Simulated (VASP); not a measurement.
# P8C in VASP: further runs

P8C is run at these levels: PBE+D3(BJ); tasks: single point.

Everything below comes from runs of VASP 6.6.1. Logs are shortened: lines on timing, memory, paths and dates and some standing lists are left out, and cuts for length are marked.

**1. The cell of the first run**

The cell holds a slab with vacuum, 9 atoms: a = 3.323 Å, b = 4.167 Å, c = 26.264 Å, α = 90.00°, β = 90.00°, γ = 90.00°.

**2. Single point, PBE+D3(BJ)**

File INCAR:

```
SYSTEM = P8C
PREC = Accurate
ENCUT = 520
EDIFF = 1E-6
ISMEAR = 0
SIGMA = 0.1
LREAL = .False.
LASPH = .True.
NELM = 100
ALGO = Fast
ISIF = 2
LWAVE = .False.
LCHARG = .False.
LDIPOL = .True.
IDIPOL = 3
DIPOL = 0.5 0.5 0.482
GGA = PE
IVDW = 12
NBANDS = 32
```

File KPOINTS:

```
regular mesh
0
Gamma
  9 7 1
  0 0 0
```

File POSCAR:

```
P8C
1.0
    3.3225242949      0.0000000000      0.0000000000
    0.0000000000      4.1668621241      0.0000000000
    0.0000000000      0.0000000000     26.2641153213
P C
8 1
Direct
    0.5000000000      0.9280971978      0.3236354964
    0.0000000000      0.5719028022      0.3236354964
    0.5000000000      0.0719028022      0.4061950995
    0.0000000000      0.4280971978      0.4061950995
    0.0000000000      0.8820393123      0.5155357789
    0.5000000000      0.5287981903      0.5236332876
    0.0000000000      0.0367580599      0.5992780328
    0.5000000000      0.4598623172      0.6117097305
    0.0000000000     -0.3213352778      0.6317692386
```

Potentials or basis: VASP PAW PBE potentials, release 64 (P, C).

Launch:

```
$ cat potpaw_PBE.64/P/POTCAR potpaw_PBE.64/C/POTCAR > POTCAR
$ mpirun -np 1 vasp_std > vasp.out
```

OUTCAR:

```text
SYSTEM = P8C
   PREC = Accurate
   ENCUT = 520
   EDIFF = 1E-6
   ISMEAR = 0
   LREAL = .False.
   LASPH = .True.
   NELM = 100
   ISIF = 2
   GGA = PE
   IVDW = 12
 IVDW          = 12

 ion  position               nearest neighbor table
   1  0.500  0.928  0.324-   2 2.23   2 2.23   3 2.25
   2  0.000  0.572  0.324-   1 2.23   1 2.23   4 2.25
   3  0.500  0.072  0.406-   4 2.23   4 2.23   1 2.25
   4  0.000  0.428  0.406-   3 2.23   3 2.23   2 2.25
   5  0.000  0.882  0.516-   6 2.23   6 2.23   7 2.29
   6  0.500  0.529  0.524-   5 2.23   5 2.23   8 2.33
   7  0.000  0.037  0.599-   9 1.72   5 2.29   8 2.44   8 2.44   8 2.94   8 2.94
   8  0.500  0.460  0.612-   9 1.97   9 1.97   6 2.33   7 2.44   7 2.44   7 2.94   7 2.94
   9  0.000  0.679  0.632-   7 1.72   8 1.97   8 1.97

  LATTYP: Found a simple orthorhombic cell.
 ALAT       =     3.3225242949
 B/A-ratio  =     1.2541254041
 C/A-ratio  =     7.9048678024

  Lattice vectors:

 A1 = (   3.3225242949,   0.0000000000,   0.0000000000)
 A2 = (   0.0000000000,   4.1668621241,   0.0000000000)
 A3 = (   0.0000000000,   0.0000000000,  26.2641153213)

Analysis of symmetry for initial positions (statically):
=====================================================================
 Subroutine PRICEL returns:
 Original cell was already a primitive cell.

 Routine SETGRP: Setting up the symmetry group for a
 simple orthorhombic supercell.

 Subroutine GETGRP returns: Found  2 space group operations
 (whereof  2 operations were pure point group operations)
 out of a pool of  8 trial point group operations.

The static configuration has the point symmetry C_1h.

Analysis of symmetry for dynamics (positions and initial velocities):
=====================================================================
 Subroutine PRICEL returns:
 Original cell was already a primitive cell.

 Routine SETGRP: Setting up the symmetry group for a
 simple orthorhombic supercell.

 Subroutine GETGRP returns: Found  2 space group operations
 (whereof  2 operations were pure point group operations)
 out of a pool of  8 trial point group operations.

The dynamic configuration has the point symmetry C_1h.

 Subroutine INISYM returns: Found  2 space group operations
 (whereof  2 operations are pure point group operations),
 and found     1 'primitive' translations

----------------------------------------------------------------------------------------

                                     Primitive cell

  volume of cell :     363.6136

  direct lattice vectors                    reciprocal lattice vectors
     3.322524295  0.000000000  0.000000000     0.300975978  0.000000000  0.000000000
     0.000000000  4.166862124  0.000000000     0.000000000  0.239988742  0.000000000
     0.000000000  0.000000000 26.264115321     0.000000000  0.000000000  0.038074764

  length of vectors
     3.322524295  4.166862124 26.264115321     0.300975978  0.239988742  0.038074764

  position of ions in fractional coordinates (direct lattice)
     0.500000000  0.928097198  0.323635496
     0.000000000  0.571902802  0.323635496
     0.500000000  0.071902802  0.406195100
     0.000000000  0.428097198  0.406195100
     0.000000000  0.882039312  0.515535779
     0.500000000  0.528798190  0.523633288
     0.000000000  0.036758060  0.599278033
     0.500000000  0.459862317  0.611709731
     0.000000000  0.678664722  0.631769239

  ion indices of the primitive-cell ions
   primitive index   ion index
                 1           1
                 2           2
                 3           3
                 4           4
                 5           5
                 6           6
                 7           7
                 8           8
                 9           9

----------------------------------------------------------------------------------------

 KPOINTS: regular mesh

Automatic generation of k-mesh.
 Grid dimensions read from file:
 generate k-points for:    9    7    1

 Generating k-lattice:

  Cartesian coordinates                     Fractional coordinates (reciprocal lattice)
     0.033441775  0.000000000  0.000000000     0.111111111  0.000000000  0.000000000
     0.000000000  0.034284106  0.000000000     0.000000000  0.142857143  0.000000000
     0.000000000  0.000000000  0.038074764     0.000000000  0.000000000  1.000000000

  Length of vectors
     0.033441775  0.034284106  0.038074764

  Shift w.r.t. Gamma in fractional coordinates (k-lattice)
     0.000000000  0.000000000  0.000000000

 Subroutine IBZKPT returns following result:
 ===========================================

 Found     20 irreducible k-points:

 Following reciprocal coordinates:
            Coordinates               Weight
  0.000000  0.000000  0.000000      1.000000
  0.111111  0.000000  0.000000      2.000000
  0.222222  0.000000  0.000000      2.000000
  0.333333  0.000000  0.000000      2.000000
  0.444444  0.000000  0.000000      2.000000
  0.000000  0.142857  0.000000      2.000000
[... 12 lines left out ...]
  0.333333  0.428571  0.000000      4.000000
  0.444444  0.428571  0.000000      4.000000
   k-points           NKPTS =     20   k-points in BZ     NKDIM =     20   number of bands    NBANDS=     32
   number of dos      NEDOS =    301   number of ions     NIONS =      9
   total plane-waves  NPLWV = 175616
   dimension x,y,z NGX =    28 NGY =   32 NGZ =  196
   dimension x,y,z NGXF=    56 NGYF=   64 NGZF=  392
   ions per type =               8   1
   NGX,Y,Z   is equivalent  to a cutoff of  14.01, 12.77, 12.41 a.u.
   NGXF,Y,Z  is equivalent  to a cutoff of  28.02, 25.53, 24.81 a.u.
 SYSTEM =  P8C
   PREC   = accura    normal or accurate (medium, high low for compatibility)
   ISTART =      0    job   : 0-new  1-cont  2-samecut
   ICHARG =      2    charge: 1-file 2-atom 10-const
   ISPIN  =      1    spin polarized calculation?
   LNONCOLLINEAR =      F non collinear calculations
   LSORBIT =      F    spin-orbit coupling
   LASPH  =      T    aspherical Exc in radial PAW
   ENCUT  =  520.0 eV  38.22 Ry    6.18 a.u.   6.18  7.75 48.83*2*pi/ulx,y,z
   NELM   =    100;   NELMIN=  2; NELMDL= -5     # of ELM steps
   EDIFF  = 0.1E-05   stopping-criterion for ELM
   LREAL  =      F    real-space projection
   EDIFFG = 0.1E-04   stopping-criterion for IOM
   NSW    =      0    number of steps for IOM
   IBRION =     -1    ionic relax: 0-MD 1-quasi-New 2-CG
   NFREE  =      0    steps in history (QN), initial steepest desc. (CG)
   ISIF   =      2    stress and relaxation
   ISYM   =      2    0-nonsym 1-usesym 2-fastsym
   POTIM  = 0.5000    time-step for ionic-motion
   TEBEG  =    0.0;   TEEND  =   0.0 temperature during run
   PSTRESS=    0.0 pullay stress
   NELECT =      44.0000    total number of electrons
   NUPDOWN=      -1.0000    fix difference up-down
   EMIN   =  10.00;   EMAX   =-10.00  energy-range for DOS
   EFERMI =   0.00;   METHOD = LEGACY
   ISMEAR =     0;   SIGMA  =   0.10  broadening in eV -4-tet -1-fermi 0-gaus
   EFERMI_NEDOS =   21; number of points for ismear=-14 and -15
   IALGO  =     68    algorithm
   IMIX   =      4    mixing-type and parameters
     AMIX     =   0.40;   BMIX     =  1.00
     AMIX_MAG =   1.60;   BMIX_MAG =  1.00
  volume/ion in A,a.u.               =      40.40       272.64
  Fermi-wavevector in a.u.,A,eV,Ry     =   0.809740  1.530187  8.921057  0.655679
  Thomas-Fermi vector in A             =   1.918787
   LORBIT       =      0    0 simple, 1 ext, 2 COOP (PROOUT), +10 PAW based schemes
   GGA     = PE    functional components
   LHFCALC =     F    Hartree Fock is set to
   AEXX    =    0.0000 exact exchange contribution
   IVDW    =    12    specifies the selected vdW correction
   LEPSILON=     F    determine dielectric tensor
   LRPA    =     F    only Hartree local field effects (RPA)
 non-spin polarized calculation
 RMM-DIIS sequential band-by-band and
 Gauss-broadening in eV      SIGMA  =   0.10
  energy-cutoff  :      520.00
  volume of cell :      363.61
 maximum number of plane-waves:      9856
 NGX is ok and might be reduce to    28
   NGX = 13   NGY = 15   NGZ = 97

 dipolmoment           0.000000      0.000000     -0.426322 electrons x Angstroem

 number of electron      43.9999992 magnetization

 dipolmoment           0.000000      0.000000      0.066114 electrons x Angstroem

 Free energy of the ion-electron system (eV)
  ---------------------------------------------------
  ext. energy  EPLUGINS =         0.00000000
  ---------------------------------------------------
  free energy    TOTEN  =       -49.23424528 eV

  energy without entropy =      -49.22725430  energy(sigma->0) =      -49.23074979

 E-fermi :  -0.2015     XC(G=0):  -4.6667

 val. band max:       -0.2298696166   @ k =   0.0000   0.2857   0.0000
 cond. band min:      -0.1616502141   @ k =   0.0000   0.1429   0.0000
 fundamental gap:      0.0682194025
 Fermi energy:        -0.2014704875

 k-point     1 :       0.0000    0.0000    0.0000
  band No.  band energies     occupation
      1     -16.4764      2.00000
      2     -15.6520      2.00000
      3     -13.8747      2.00000
      4     -12.8577      2.00000
      5      -9.7454      2.00000
      6      -9.0440      2.00000
[... 24 lines left out ...]
     31       3.6593      0.00000
     32       4.4414      0.00000

 k-point     2 :       0.1111    0.0000    0.0000
  band No.  band energies     occupation
      1     -16.3383      2.00000
      2     -15.5054      2.00000
      3     -13.7318      2.00000
      4     -12.7071      2.00000
      5      -9.8884      2.00000
      6      -9.0637      2.00000
[... 24 lines left out ...]
     31       3.6417      0.00000
     32       4.7071      0.00000

 k-point     3 :       0.2222    0.0000    0.0000
  band No.  band energies     occupation
      1     -15.9309      2.00000
      2     -15.0682      2.00000
      3     -13.3108      2.00000
      4     -12.2577      2.00000
      5     -10.4724      2.00000
      6      -9.7305      2.00000
[... 24 lines left out ...]
     31       4.0998      0.00000
     32       4.1379      0.00000

 k-point     4 :       0.3333    0.0000    0.0000
  band No.  band energies     occupation
      1     -15.2832      2.00000
      2     -14.3507      2.00000
      3     -12.6691      2.00000
      4     -11.5609      2.00000
      5     -11.4275      2.00000
      6     -10.8841      2.00000
[... 24 lines left out ...]
     31       3.0822      0.00000
     32       3.7647      0.00000

 k-point     5 :       0.4444    0.0000    0.0000
  band No.  band energies     occupation
      1     -14.5344      2.00000
      2     -13.3758      2.00000
      3     -12.7505      2.00000
      4     -12.1836      2.00000
      5     -11.5590      2.00000
      6     -10.4950      2.00000
[... 444 lines left out ...]
     31       3.6872      0.00000
     32       3.7480      0.00000

 k-point    18 :       0.2222    0.4286    0.0000
  band No.  band energies     occupation
      1     -14.9406      2.00000
      2     -13.9821      2.00000
      3     -13.2897      2.00000
      4     -13.0729      2.00000
      5     -12.7136      2.00000
      6      -9.3578      2.00000
[... 24 lines left out ...]
     31       4.4123      0.00000
     32       4.9754      0.00000

 k-point    19 :       0.3333    0.4286    0.0000
  band No.  band energies     occupation
      1     -14.3561      2.00000
      2     -13.3277      2.00000
      3     -12.6913      2.00000
      4     -12.6085      2.00000
      5     -12.1461      2.00000
      6      -9.6109      2.00000
[... 24 lines left out ...]
     31       4.8209      0.00000
     32       5.0314      0.00000

 k-point    20 :       0.4444    0.4286    0.0000
  band No.  band energies     occupation
      1     -13.7522      2.00000
      2     -12.5524      2.00000
      3     -12.4304      2.00000
      4     -12.1834      2.00000
      5     -11.3795      2.00000
      6     -10.1879      2.00000
[... 24 lines left out ...]
     31       4.7706      0.00000
     32       5.2004      0.00000

------------------------ aborting loop because EDIFF is reached ----------------------------------------

 vacuum level on the upper side and lower side of the slab       (xc-potential included)         0.244        -0.604

 Edisp (eV)   -2.82344

 E8    (eV) :    -1.0939

  FORCE on cell =-STRESS in cart. coord.  units (eV):
  Direction    XX          YY          ZZ          XY          YZ          ZX
  --------------------------------------------------------------------------------------
  -------------------------------------------------------------------------------------
  Total      -6.86232     0.56744    -0.45466     0.00000    -0.09360     0.00000
  in kB     -30.23719     2.50028    -2.00337     0.00000    -0.41244     0.00000
  external pressure =       -9.91 kB  Pullay stress =        0.00 kB

 VOLUME and BASIS-vectors are now :
 -----------------------------------------------------------------------------
  energy-cutoff  :      520.00
  volume of cell :      363.61
      direct lattice vectors                 reciprocal lattice vectors
     3.322524295  0.000000000  0.000000000     0.300975978  0.000000000  0.000000000
     0.000000000  4.166862124  0.000000000     0.000000000  0.239988742  0.000000000
     0.000000000  0.000000000 26.264115321     0.000000000  0.000000000  0.038074764

 POSITION                                       TOTAL-FORCE (eV/Angst)
 -----------------------------------------------------------------------------------
      1.66126      3.86725      8.50000         0.000000     -0.112908      0.025550
      0.00000      2.38304      8.50000         0.000000      0.155741      0.115008
      1.66126      0.29961     10.66835         0.000000     -0.043933     -0.066562
      0.00000      1.78382     10.66835         0.000000      0.007154     -0.076129
      0.00000      3.67534     13.54009         0.000000     -0.050839      0.033055
      1.66126      2.20343     13.75277         0.000000      0.048507      0.014519
      0.00000      0.15317     15.73951         0.000000     -0.036524     -0.008308
      1.66126      1.91618     16.06601         0.000000      0.026651     -0.024295
      0.00000      2.82790     16.59286         0.000000      0.006151     -0.012838
 -----------------------------------------------------------------------------------
    total drift:                               -0.000000      0.000037     -0.000485

  FREE ENERGIE OF THE ION-ELECTRON SYSTEM (eV)
  ---------------------------------------------------
  free  energy   TOTEN  =       -52.0576882118 eV

  energy  without entropy=      -52.0506972296  energy(sigma->0) =      -52.05419272

 vacuum level on the upper side and lower side of the slab         5.232         4.374
```

Wall time 9.8 min (1 thread of Oxide Virtual Turin-like, shared host); peak memory 0.48 GiB.

What came out:

| Item | Value |
| --- | --- |
| Free energy | -52.0577 eV |
| Largest force | 0.194 eV/Å |
| Band gap on the k mesh | zero (bands 22 and 23 overlap by 1.25 eV) |
| Dispersion energy per atom | -0.314 eV |

Forces in eV/Å, atoms in the order of the input:
```
P    0.000 -0.113  0.026
P    0.000  0.156  0.115
P    0.000 -0.044 -0.067
P    0.000  0.007 -0.076
P    0.000 -0.051  0.033
P    0.000  0.049  0.015
P    0.000 -0.037 -0.008
P    0.000  0.027 -0.024
C    0.000  0.006 -0.013
```

**3. Single point, PBE+D3(BJ)**

File INCAR:

```
SYSTEM = P8C
PREC     = Accurate       ! precision mode
ENCUT    = 520            ! plane-wave cutoff, eV
EDIFF    = 1E-6           ! SCF threshold, eV
ISMEAR   = 0              ! smearing method
SIGMA    = 0.1            ! smearing width, eV
LREAL    = .FALSE.        ! projectors in reciprocal space
LASPH    = .TRUE.         ! aspherical terms in the spheres
NELM     = 80             ! most SCF steps
ALGO     = Fast           ! electronic algorithm
ISIF     = 2              ! what is computed and relaxed
LWAVE    = .FALSE.        ! write WAVECAR
LCHARG   = .FALSE.        ! write CHGCAR
LDIPOL   = .TRUE.       
IDIPOL   = 3            
DIPOL    = 0.5 0.5 0.482
GGA      = PE             ! functional
IVDW     = 12             ! dispersion correction
NBANDS   = 32             ! bands
```

File KPOINTS:

```
Automatic mesh
0
G
  9 7 1
  0 0 0
```

File POSCAR:

```
P8C
1.0
    3.3225242949      0.0000000000      0.0000000000
    0.0000000000      4.1668621241      0.0000000000
    0.0000000000      0.0000000000     26.2641153213
P C
8 1
Direct
    0.5000000000      0.9280971978      0.3236354964
    0.0000000000      0.5719028022      0.3236354964
    0.5000000000      0.0719028022      0.4061950995
    0.0000000000      0.4280971978      0.4061950995
    0.0000000000      0.9749120447      0.5236518099
    0.5000000000      0.6217107631      0.5154673881
    0.0000000000      0.0433523706      0.6117086951
    0.5000000000      0.4668029250      0.5992503100
    0.5000000000      0.8249031522      0.6317787328
```

Potentials or basis: VASP PAW PBE potentials, release 64 (P, C).

Launch:

```
$ cat potpaw_PBE.64/P/POTCAR potpaw_PBE.64/C/POTCAR > POTCAR
$ mpirun -np 1 vasp_std > vasp.out
```

It took 9.6 min on 1 thread of Oxide Virtual Turin-like, shared host; peak memory 0.47 GiB.

The run converged. Its results:

```
Free energy                : -52.0577 eV
Largest force              : 0.193 eV/Å
Band gap on the k mesh     : zero (bands 22 and 23 overlap by 1.26 eV)
Dispersion energy per atom : -0.314 eV
```

Forces on the atoms (eV/Å):
```
P    0.000 -0.156  0.114
P    0.000  0.113  0.026
P    0.000 -0.007 -0.078
P    0.000  0.046 -0.064
P    0.000 -0.051  0.012
P    0.000  0.049  0.044
P    0.000 -0.012 -0.023
P    0.000  0.039 -0.011
C    0.000 -0.021 -0.020
```

Levels at points of the mesh, in eV from the Fermi level:
| k point | band 19 | band 20 | band 21 | band 22 | band 23 | band 24 | band 25 | band 26 |
| --- | --- | --- | --- | --- | --- | --- | --- | --- |
| (0.00, 0.00, 0.00) | -1.76 | -1.38 | -0.15 | 0.17 | 0.84 | 1.24 | 1.52 | 1.85 |

The gap in the log of VASP goes by the Fermi energy; the results here count the filled bands.